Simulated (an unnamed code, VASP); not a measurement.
# Al2O3 (amorphous Al2O3) in two plane-wave programs

Wanted: the spread between two codes on one cell, functional and k mesh. The cell is taken from a series of runs on this material, whose earlier steps may have relaxed, scaled, displaced or heated it; both programs get it as it stands.

Program: the unnamed code. Level of theory: plane waves, with VASP 6.6.1 beside it; revPBE. Results are calculated unless marked as measured.

## (1) The starting structure

The cell holds 155 atoms: 62 Al and 93 O. Cell: a = 12.051 Å, b = 12.051 Å, c = 12.051 Å, α = 90.0°, β = 90.0°, γ = 90.0°. As first built, before any earlier steps moved the atoms or strained the cell (in the runner's words): 155 atoms (62 Al, 93 O) placed at random at 3 g/cm^3, melted at 5000 K for 10 ps at fixed volume with the Morse and Coulomb pair potential with partial charges (Pedone, Malavasi, Menziani, Cormack and Segre, J. Phys. Chem. B 110, 11780 (2006)). Quenched from 5000 K to 300 K at 20 K/ps and fixed volume, held 5 ps, then minimised at fixed cell.

## (2) the unnamed code: single point, revPBE

The unnamed code runs on its default PAW (the set named soft_2) files.

With cell and atoms fixed, the geometry can't cause a difference; cores, projectors, grids and the points listed under the comparison can.

input.yaml

```yaml
crystal:
  lattice:
    - [12.051, 0.0, 0.0]
    - [0.0, 12.051, 0.0]
    - [0.0, 0.0, 12.051]
  atoms:
    - { symbol: Al, position: [0.59962, 0.05038, 0.40049] }
    - { symbol: Al, position: [0.37588, 0.01272, 0.24359] }
    - { symbol: Al, position: [0.98226, 0.89089, 0.69594] }
    - { symbol: Al, position: [0.04778, 0.67049, 0.5627] }
    - { symbol: Al, position: [0.34214, 0.23974, 0.16924] }
    - { symbol: Al, position: [0.28967, 0.58222, 0.3005] }
    - { symbol: Al, position: [0.24516, 0.89934, 0.69224] }
    - { symbol: Al, position: [0.10485, 0.60683, 0.09423] }
    - { symbol: Al, position: [0.56158, 0.29816, 0.16962] }
    - { symbol: Al, position: [0.78771, 0.87732, 0.36572] }
    - { symbol: Al, position: [0.46069, 0.67672, 0.96519] }
    - { symbol: Al, position: [0.01071, 0.93326, 0.3355] }
    - { symbol: Al, position: [0.8361, 0.11708, 0.75277] }
    - { symbol: Al, position: [0.22501, 0.82409, 0.31036] }
    - { symbol: Al, position: [0.81355, 0.47612, 0.84936] }
    - { symbol: Al, position: [0.2227, 0.64735, 0.70678] }
    - { symbol: Al, position: [0.99079, 0.68348, 0.32403] }
    - { symbol: Al, position: [0.21172, 0.12105, 0.38195] }
    - { symbol: Al, position: [0.29487, 0.44375, 0.49728] }
    - { symbol: Al, position: [0.86385, 0.52784, 0.1912] }
    - { symbol: Al, position: [0.9273, 0.05221, 0.10883] }
    - { symbol: Al, position: [0.63267, 0.1667, 0.58871] }
    - { symbol: Al, position: [0.69202, 0.97938, 0.95106] }
    - { symbol: Al, position: [0.48802, 0.59985, 0.71927] }
    - { symbol: Al, position: [0.10411, 0.11679, 0.73554] }
    - { symbol: Al, position: [0.74277, 0.35313, 0.62413] }
    - { symbol: Al, position: [0.57998, 0.83146, 0.53357] }
    - { symbol: Al, position: [0.07786, 0.52786, 0.88014] }
    - { symbol: Al, position: [0.89058, 0.7097, 0.87398] }
    - { symbol: Al, position: [0.40801, 0.48522, 0.11539] }
[... 119 atom lines left out ...]
    - { symbol: O, position: [0.22736, 0.84662, 0.17243] }
    - { symbol: O, position: [0.19135, 0.13484, 0.84897] }
    - { symbol: O, position: [0.28347, 0.34555, 0.9066] }
    - { symbol: O, position: [0.14722, 0.25132, 0.41588] }
    - { symbol: O, position: [0.98285, 0.8208, 0.82894] }
    - { symbol: O, position: [0.29948, 0.85983, 0.56072] }
kpoints:
  mp_grid: { grid: [1, 1, 1] }
hamiltonian:
  xc: revpbe
scf:
  occupations: { method: gaussian, width: 0.05 }
output:
  forces: true
```

Command:

```sh
$ dft run input.yaml --threads 4 --pin off --max-ram 8192MiB --backend cpu --events-out ev --progress --plain --runs-dir out
```

Numbers of over 12 decimals in the logs are rounded to 6 here.

Log:

```text
Engine: dft, x86_64-unknown-linux-gnu
Pseudopotentials: kind: paw
Pseudopotential: Al, paw, valence charge 3, recommended cutoff 420 eV (normal), Al.paw
Pseudopotential: O, paw, valence charge 6, recommended cutoff 420 eV (normal), O.paw
Functional definition: revPBE
  parameter kappa = 1.245
  parameter beta = 0.066725
  exchange = pbe_x(kappa = kappa, mu = beta*pi^2/3)
  correlation = pbe_c(beta = beta)
Crystal: 155 atoms, lattice volume = 1750.126 Å³
Basis set: ecut = 420 eV, 34265 PW (Γ), exchange–correlation on 162×162×162 points (8 copies of the dense FFT grid, shifted against one another)
Bands: 527, of which v1, the nominal top of the filled ones, is band 372 counted from 1 (371 counted from 0)
Symmetry: 1 space group operations
Space group: P1 (ITA 1), of the structure as read, at distance tolerance 1.2e-4 Å
k-points: 1
Non-local potential: Al, projectors of the file, l = 0: 2, l = 1: 2, l = 2: 1
Non-local potential: O, projectors of the file, l = 0: 2, l = 1: 2, l = 2: 1
PAW form: soft (Blöchl's): semilocal exchange-correlation on the pseudo side does not see the compensation charge
PAW frozen core: Al, regenerated for the run's functional, and the local potential with it (the file was generated under x = pbe(κ = 0.804, μ = 0.219515), c = pbe(β = 0.066725))
PAW frozen core: O, regenerated for the run's functional, and the local potential with it (the file was generated under x = pbe(κ = 0.804, μ = 0.219515), c = pbe(β = 0.066725))
PAW one-centre angular grid: Al, 110 points (default); XC on 64 Gauss nodes
PAW one-centre angular grid: O, 110 points (default); XC on 64 Gauss nodes
Initial density: superposition of atomic densities (neutral atoms: chi_scale 0, normalization atom), corrected by the library's trained network
Initial wavefunctions: pseudopotential atomic-orbital guess
Functional: x = revpbe(κ = 1.245, μ = 0.219515), c = pbe(β = 0.066725)
SCF iter   1: F=—  HF=-86551.119247 eV  |F-HF|=—  |Δ(HF+E_count)|=         —  Δρ=3.97e-3  dr2=3.60e-1  ethr=1.77e-3  ⟨swp⟩=6.0  Hψ=2374  notcnv=0  defer=65
preconditioner: auto → Resta (q_TF=auto, 2.366 Å⁻¹)  ε∞=3.3  [insulator: Δε(μ)=3.602 eV  Ē_g=15.811 eV  σ=0.050 eV  W_gap=1.00  n_scr=388 (ndim 8)  ℏωp=24.2 eV  f_vac=0.040  D(μ)=0.00/eV (n_scr^D=0)  ε∞_Penn≈3.3]
SCF iter   2: F=—  HF=-86551.063079 eV  |F-HF|=—  |Δ(HF+E_count)|=   5.62e-2  Δρ=1.99e-3  dr2=5.38e-2  ethr=4.84e-5  ⟨swp⟩=2.0  Hψ=894  notcnv=0  defer=148
SCF iter   3: F=—  HF=-86551.066594 eV  |F-HF|=—  |Δ(HF+E_count)|=   3.52e-3  Δρ=7.99e-4  dr2=1.67e-2  ethr=7.23e-6  ⟨swp⟩=2.0  Hψ=663  notcnv=0  defer=52
automatic band count: iteration 3 solves 431 bands in place of 527: the levels show a gap, and the empty bands left out lie too high to hold charge; the band table lists the bands solved (type scf.n_extra_bands for more)
SCF iter   4: F=—  HF=-86551.068907 eV  |F-HF|=—  |Δ(HF+E_count)|=   2.31e-3  Δρ=2.37e-4  dr2=9.86e-4  ethr=2.25e-6  ⟨swp⟩=2.0  Hψ=669  notcnv=0  defer=52
SCF iter   5: F=—  HF=-86551.069561 eV  |F-HF|=—  |Δ(HF+E_count)|=   6.54e-4  Δρ=1.60e-4  dr2=3.74e-4  ethr=1.33e-7  ⟨swp⟩=2.0  Hψ=743  notcnv=0  defer=52
SCF iter   6: F=—  HF=-86551.069684 eV  |F-HF|=—  |Δ(HF+E_count)|=   1.23e-4  Δρ=2.68e-5  dr2=1.70e-5  ethr=5.02e-8  ⟨swp⟩=2.0  Hψ=683  notcnv=0  defer=52
SCF iter   7: F=—  HF=-86551.075424 eV  |F-HF|=—  |Δ(HF+E_count)|=   5.74e-3  Δρ=2.14e-5  dr2=5.93e-6  ethr=2.29e-9  ⟨swp⟩=2.0  Hψ=803  notcnv=0  defer=52
SCF iter   8: F=—  HF=-86551.075426 eV  |F-HF|=—  |Δ(HF+E_count)|=   1.75e-6  Δρ=8.34e-6  dr2=9.59e-7  ethr=7.97e-10  ⟨swp⟩=2.0  Hψ=726  notcnv=0  defer=52
SCF iter   9: F=-86551.075426 eV  HF=-86551.075426 eV  |F-HF|=4.81e-8  |Δ(HF+E_count)|=   6.55e-7  Δρ=2.04e-6  dr2=7.27e-8  ethr=1.34e-11  ⟨swp⟩=3.0  Hψ=1635  notcnv=0
SCF 1 converged in 9 iterations: F = -86551.075426 eV  dr2 = 7.27e-8
  greatest PAW one-centre occupation: 0.865 electrons in one spin orbital (limit 2), on the O atom at site 121 (counted from 0), in its partial waves of l = 0
SCF converged after 9 iterations
Free energy (F): -86551.075426 eV
Harris-Foulkes:  -86551.075426 eV  (|F-HF|=4.81e-8)
Internal energy: -86551.075426 eV  (E = F + TS)
E sigma→0 (E₀):  -86551.075426 eV
Fermi energy:    6.994051 eV
--- Per-component energies (eV) ---
  E_band       = -1363.018133
  E_kinetic    = 18229.257986
  E_local      = -40810.772554  (includes V_loc(G=0)·N_el)
  E_nonlocal   = 5002.527094
  E_hartree    = 15260.384819
  E_xc         = -9479.967438
  E_vxc        = -10718.678303  (∫ρ·V_xc dr)
  E_paw        = -43971.401609  (= ΣΔE_a)
  E_vpaw       = -3586.337143  (= ΣTr[D̂ρ^β])
  E_aug_tail   = 0.233596  (compensation charges beyond the density's cutoff)
  E_ewald      = -30779.007896
  E_core_change = -2.329426  (= ΣΔE_core)
  E_smearing   = -0.000000  (= −TS)
  E_closure    = 0.000000  (closes the sum)
  Σ components = -86551.075426   (vs F -86551.075426, Δ=0.00e0)
--- Forces (eV/Å), atoms counted from 1 ---
  atom   1  Al     0.27144825    -0.19077492    -0.20277127
  atom   2  Al    -0.31899503    -0.19458809    -0.09233653
  atom   3  Al     0.30923814    -0.04762089     0.25121753
  atom   4  Al     0.31534211    -0.26421806     0.62151480
  atom   5  Al     0.56516919     0.03447717     0.01554710
  atom   6  Al    -0.24858851    -0.19636176     0.07465264
  atom   7  Al     0.04554579     0.15658422     0.01210461
  atom   8  Al    -0.02022559    -0.01447997    -0.11911698
  atom   9  Al     0.91106012    -0.04720332     0.42677476
  atom  10  Al    -0.31935746    -0.61003683    -0.10222544
  atom  11  Al     0.04047889    -0.21647567    -0.19826799
  atom  12  Al     0.16327817     0.12839067    -0.12935425
  atom  13  Al    -0.02093037     0.02139667     0.21438772
  atom  14  Al    -0.06524847     0.45727473    -0.45768184
  atom  15  Al     0.16336227    -0.12248942     0.28073908
  atom  16  Al    -0.55449964    -0.46045659    -0.53010007
  atom  17  Al     0.02616665    -0.13358900     0.08325319
  atom  18  Al    -0.01434490    -0.17668488     0.41317831
  atom  19  Al    -0.66472436    -0.22640158     0.05468391
  atom  20  Al    -0.18638882    -0.51560892    -0.01497277
  atom  21  Al    -0.48419188    -0.43788049    -0.06122013
  atom  22  Al     0.49366201     0.50459019     0.18691813
  atom  23  Al    -0.02176730    -0.61960026    -0.48100022
  atom  24  Al    -0.11667314    -0.06490207     0.48391647
[...]
atom 148  O      0.16515761     0.33237450     0.02240735
  atom 149  O     -0.05894236    -0.09102861    -0.01345350
  atom 150  O     -0.51142537     0.02121930    -0.01013106
  atom 151  O      0.00327470    -0.00872541     0.37628194
  atom 152  O     -0.57962413    -0.32690393     0.59722302
  atom 153  O      0.55085236    -0.10090774    -0.25214994
  atom 154  O      0.01948352     0.28661441     0.46930157
  atom 155  O     -0.35030470    -0.90058773    -0.37440357
  max |Σ_I F_I| component: 3.28e-4 eV/Å
```

Wall time 8.5 s (4 threads of AMD EPYC 9R45 (Zen 5), shared host); peak memory 2.6 GiB.

The column dr2 measures how far the density is from self-consistency, as an energy; F and HF (Harris–Foulkes) agree once it is small.

## (3) VASP: single point, revPBE

The same cell, functional, mesh and smearing now go to VASP, with its own data sets.

Lines of VASP's logs that name or quote its potential files are left out.

INCAR

```
SYSTEM = Al2O3
PREC = Accurate
ENCUT = 520
EDIFF = 1E-06
NELM = 120
ISMEAR = 0
SIGMA = 0.05
LREAL = Auto
ALGO = Normal
GGA = RE
NBANDS = 480
LORBIT = 11
LWAVE = .FALSE.
LCHARG = .FALSE.
ISIF = 2
LASPH = .TRUE.
GGA_COMPAT = .FALSE.
EFERMI = MIDGAP
```

POSCAR

```
Al2O3
1.0
   12.0510000000      0.0000000000      0.0000000000
    0.0000000000     12.0510000000      0.0000000000
    0.0000000000      0.0000000000     12.0510000000
Al O
62 93
Direct
    0.5996200000      0.0503800000      0.4004900000
    0.3758800000      0.0127200000      0.2435900000
    0.9822600000      0.8908900000      0.6959400000
    0.0477800000      0.6704900000      0.5627000000
    0.3421400000      0.2397400000      0.1692400000
    0.2896700000      0.5822200000      0.3005000000
    0.2451600000      0.8993400000      0.6922400000
    0.1048500000      0.6068300000      0.0942300000
    0.5615800000      0.2981600000      0.1696200000
    0.7877100000      0.8773200000      0.3657200000
    0.4606900000      0.6767200000      0.9651900000
    0.0107100000      0.9332600000      0.3355000000
    0.8361000000      0.1170800000      0.7527700000
    0.2250100000      0.8240900000      0.3103600000
    0.8135500000      0.4761200000      0.8493600000
    0.2227000000      0.6473500000      0.7067800000
    0.9907900000      0.6834800000      0.3240300000
    0.2117200000      0.1210500000      0.3819500000
    0.2948700000      0.4437500000      0.4972800000
    0.8638500000      0.5278400000      0.1912000000
    0.9273000000      0.0522100000      0.1088300000
    0.6326700000      0.1667000000      0.5887100000
    0.6920200000      0.9793800000      0.9510600000
    0.4880200000      0.5998500000      0.7192700000
    0.1041100000      0.1167900000      0.7355400000
    0.7427700000      0.3531300000      0.6241300000
    0.5799800000      0.8314600000      0.5335700000
    0.0778600000      0.5278600000      0.8801400000
    0.8905800000      0.7097000000      0.8739800000
    0.4080100000      0.4852200000      0.1153900000
[... 119 atom lines left out ...]
    0.2273600000      0.8466200000      0.1724300000
    0.1913500000      0.1348400000      0.8489700000
    0.2834700000      0.3455500000      0.9066000000
    0.1472200000      0.2513200000      0.4158800000
    0.9828500000      0.8208000000      0.8289400000
    0.2994800000      0.8598300000      0.5607200000
```

KPOINTS

```
Automatic mesh
0
Gamma
1 1 1
0 0 0
```

The projector-augmented-wave data sets are Al and O (PBE family, release 64).

Command:

```sh
$ export OMP_NUM_THREADS=3
$ mpirun -np 1 vasp_gam
```

Log:

```text
[banner, memory and clock lines left out]
running    1 mpi-ranks, on    1 nodes
[...]
Offloading initialized ...    1 GPUs detected
[...]
|                                                                             |
|               ----> ADVICE to this user running VASP <----                  |
|                                                                             |
|     You enforced a specific xc type in the INCAR file but a different       |
|     [... a line on the potential file left out ...]
|     I HOPE YOU KNOW WHAT YOU ARE DOING!                                     |
|                                                                             |

 LDA part: xc-table for (Slater+PW92), standard interpolation
 POSCAR, INCAR and KPOINTS ok, starting setup
[...]
entering main loop
       N       E                     dE             d eps       ncg     rms          rms(c)
DAV:   1     0.643821372046E+04    0.64382E+04   -0.43642E+05   984   0.153E+03
DAV:   2    -0.678061575128E+03   -0.71163E+04   -0.68601E+04  1176   0.363E+02
DAV:   3    -0.124876196868E+04   -0.57070E+03   -0.56679E+03  1120   0.108E+02
DAV:   4    -0.125925069731E+04   -0.10489E+02   -0.10446E+02  1144   0.161E+01
[...]
DAV:  16    -0.109024537091E+04   -0.56822E-06   -0.17650E-04  1120   0.379E-02    0.139E-02
DAV:  17    -0.109024537446E+04   -0.35435E-05   -0.85515E-05  1144   0.179E-02    0.115E-02
DAV:  18    -0.109024537464E+04   -0.18592E-06   -0.78380E-06  1088   0.468E-03
   1 F= -.10902454E+04 E0= -.10902454E+04  d E =0.000000E+00
```

From OUTCAR (step 3):

```text
  FREE ENERGIE OF THE ION-ELECTRON SYSTEM (eV)
  ---------------------------------------------------
  free  energy   TOTEN  =     -1090.2453746419 eV

  energy  without entropy=    -1090.2453746419  energy(sigma->0) =    -1090.24537464

[... 2 further parts left out ...]
[key lines of the parts left out:]
E-fermi :   5.7846
```

The run ends at a pressure of 7.75 GPa, with forces up to 1.8 eV/Å.

## (4) Differences

Known differences besides the potentials themselves: the cutoff is 420 eV in the unnamed code and 520 eV in VASP (PREC = Accurate, projectors in real space); the unnamed code makes its cores anew for this functional, VASP keeps those of its PBE data sets. Total energies have different zeros and are not compared.

Compared:

```tsv
quantity	unnamed code	VASP	difference
gap on the k mesh (eV)	3.450	3.443	+0.007
```

Forces on 10 of the 155 atoms, those with the largest forces and the largest differences (eV/Å; atoms numbered as in POSCAR):

```tsv
atom	unnamed code x, y, z	VASP x, y, z
Al16	-0.554, -0.460, -0.530	-0.542, -0.446, -0.506
Al37	0.459, 0.135, -0.385	0.442, 0.101, -0.373
Al51	-0.775, 0.218, 0.637	-0.747, 0.202, 0.629
O63	-1.071, -0.607, 0.402	-1.069, -0.615, 0.405
O68	-0.506, -0.178, -1.081	-0.496, -0.185, -1.071
O71	1.570, -0.116, -0.780	1.575, -0.106, -0.764
O75	-1.131, -0.632, 0.140	-1.128, -0.643, 0.137
O125	1.304, 0.124, -0.226	1.317, 0.114, -0.212
O137	-1.396, -0.236, 0.370	-1.394, -0.235, 0.345
O142	1.446, -0.040, 0.348	1.440, -0.032, 0.344
```

The forces differ by 9.2 meV/Å r.m.s., which is 2.2 % of the r.m.s. force of 0.410 eV/Å (both taken over all components). A gap on the mesh is an upper bound, since the band edges may lie between its points.

## (5) Outcome

* r.m.s. force difference (single point, revPBE): 2.2 % of the r.m.s. force

The r.m.s. force difference is 2.2 % of the r.m.s. force (single point, revPBE), within the 3 % picked in this series as the mark of a large difference. How closely two codes agree says nothing of how well the functional describes the real material.

[Lines on the potential files, build, host, timing and source positions are cut from VASP's logs without a mark.]

[Logs are printed without paths, hosts, clocks, repeated set-up lines and the standing remarks that a program may print on its own settings, such as how far it seeks lower states.]

[Hosts, paths, dates, database ids (printed as entryN), source tags and the programs' standing remarks are cut or masked in the printed files.]

[VASP runs that did not converge can be left out without a line of their own.]
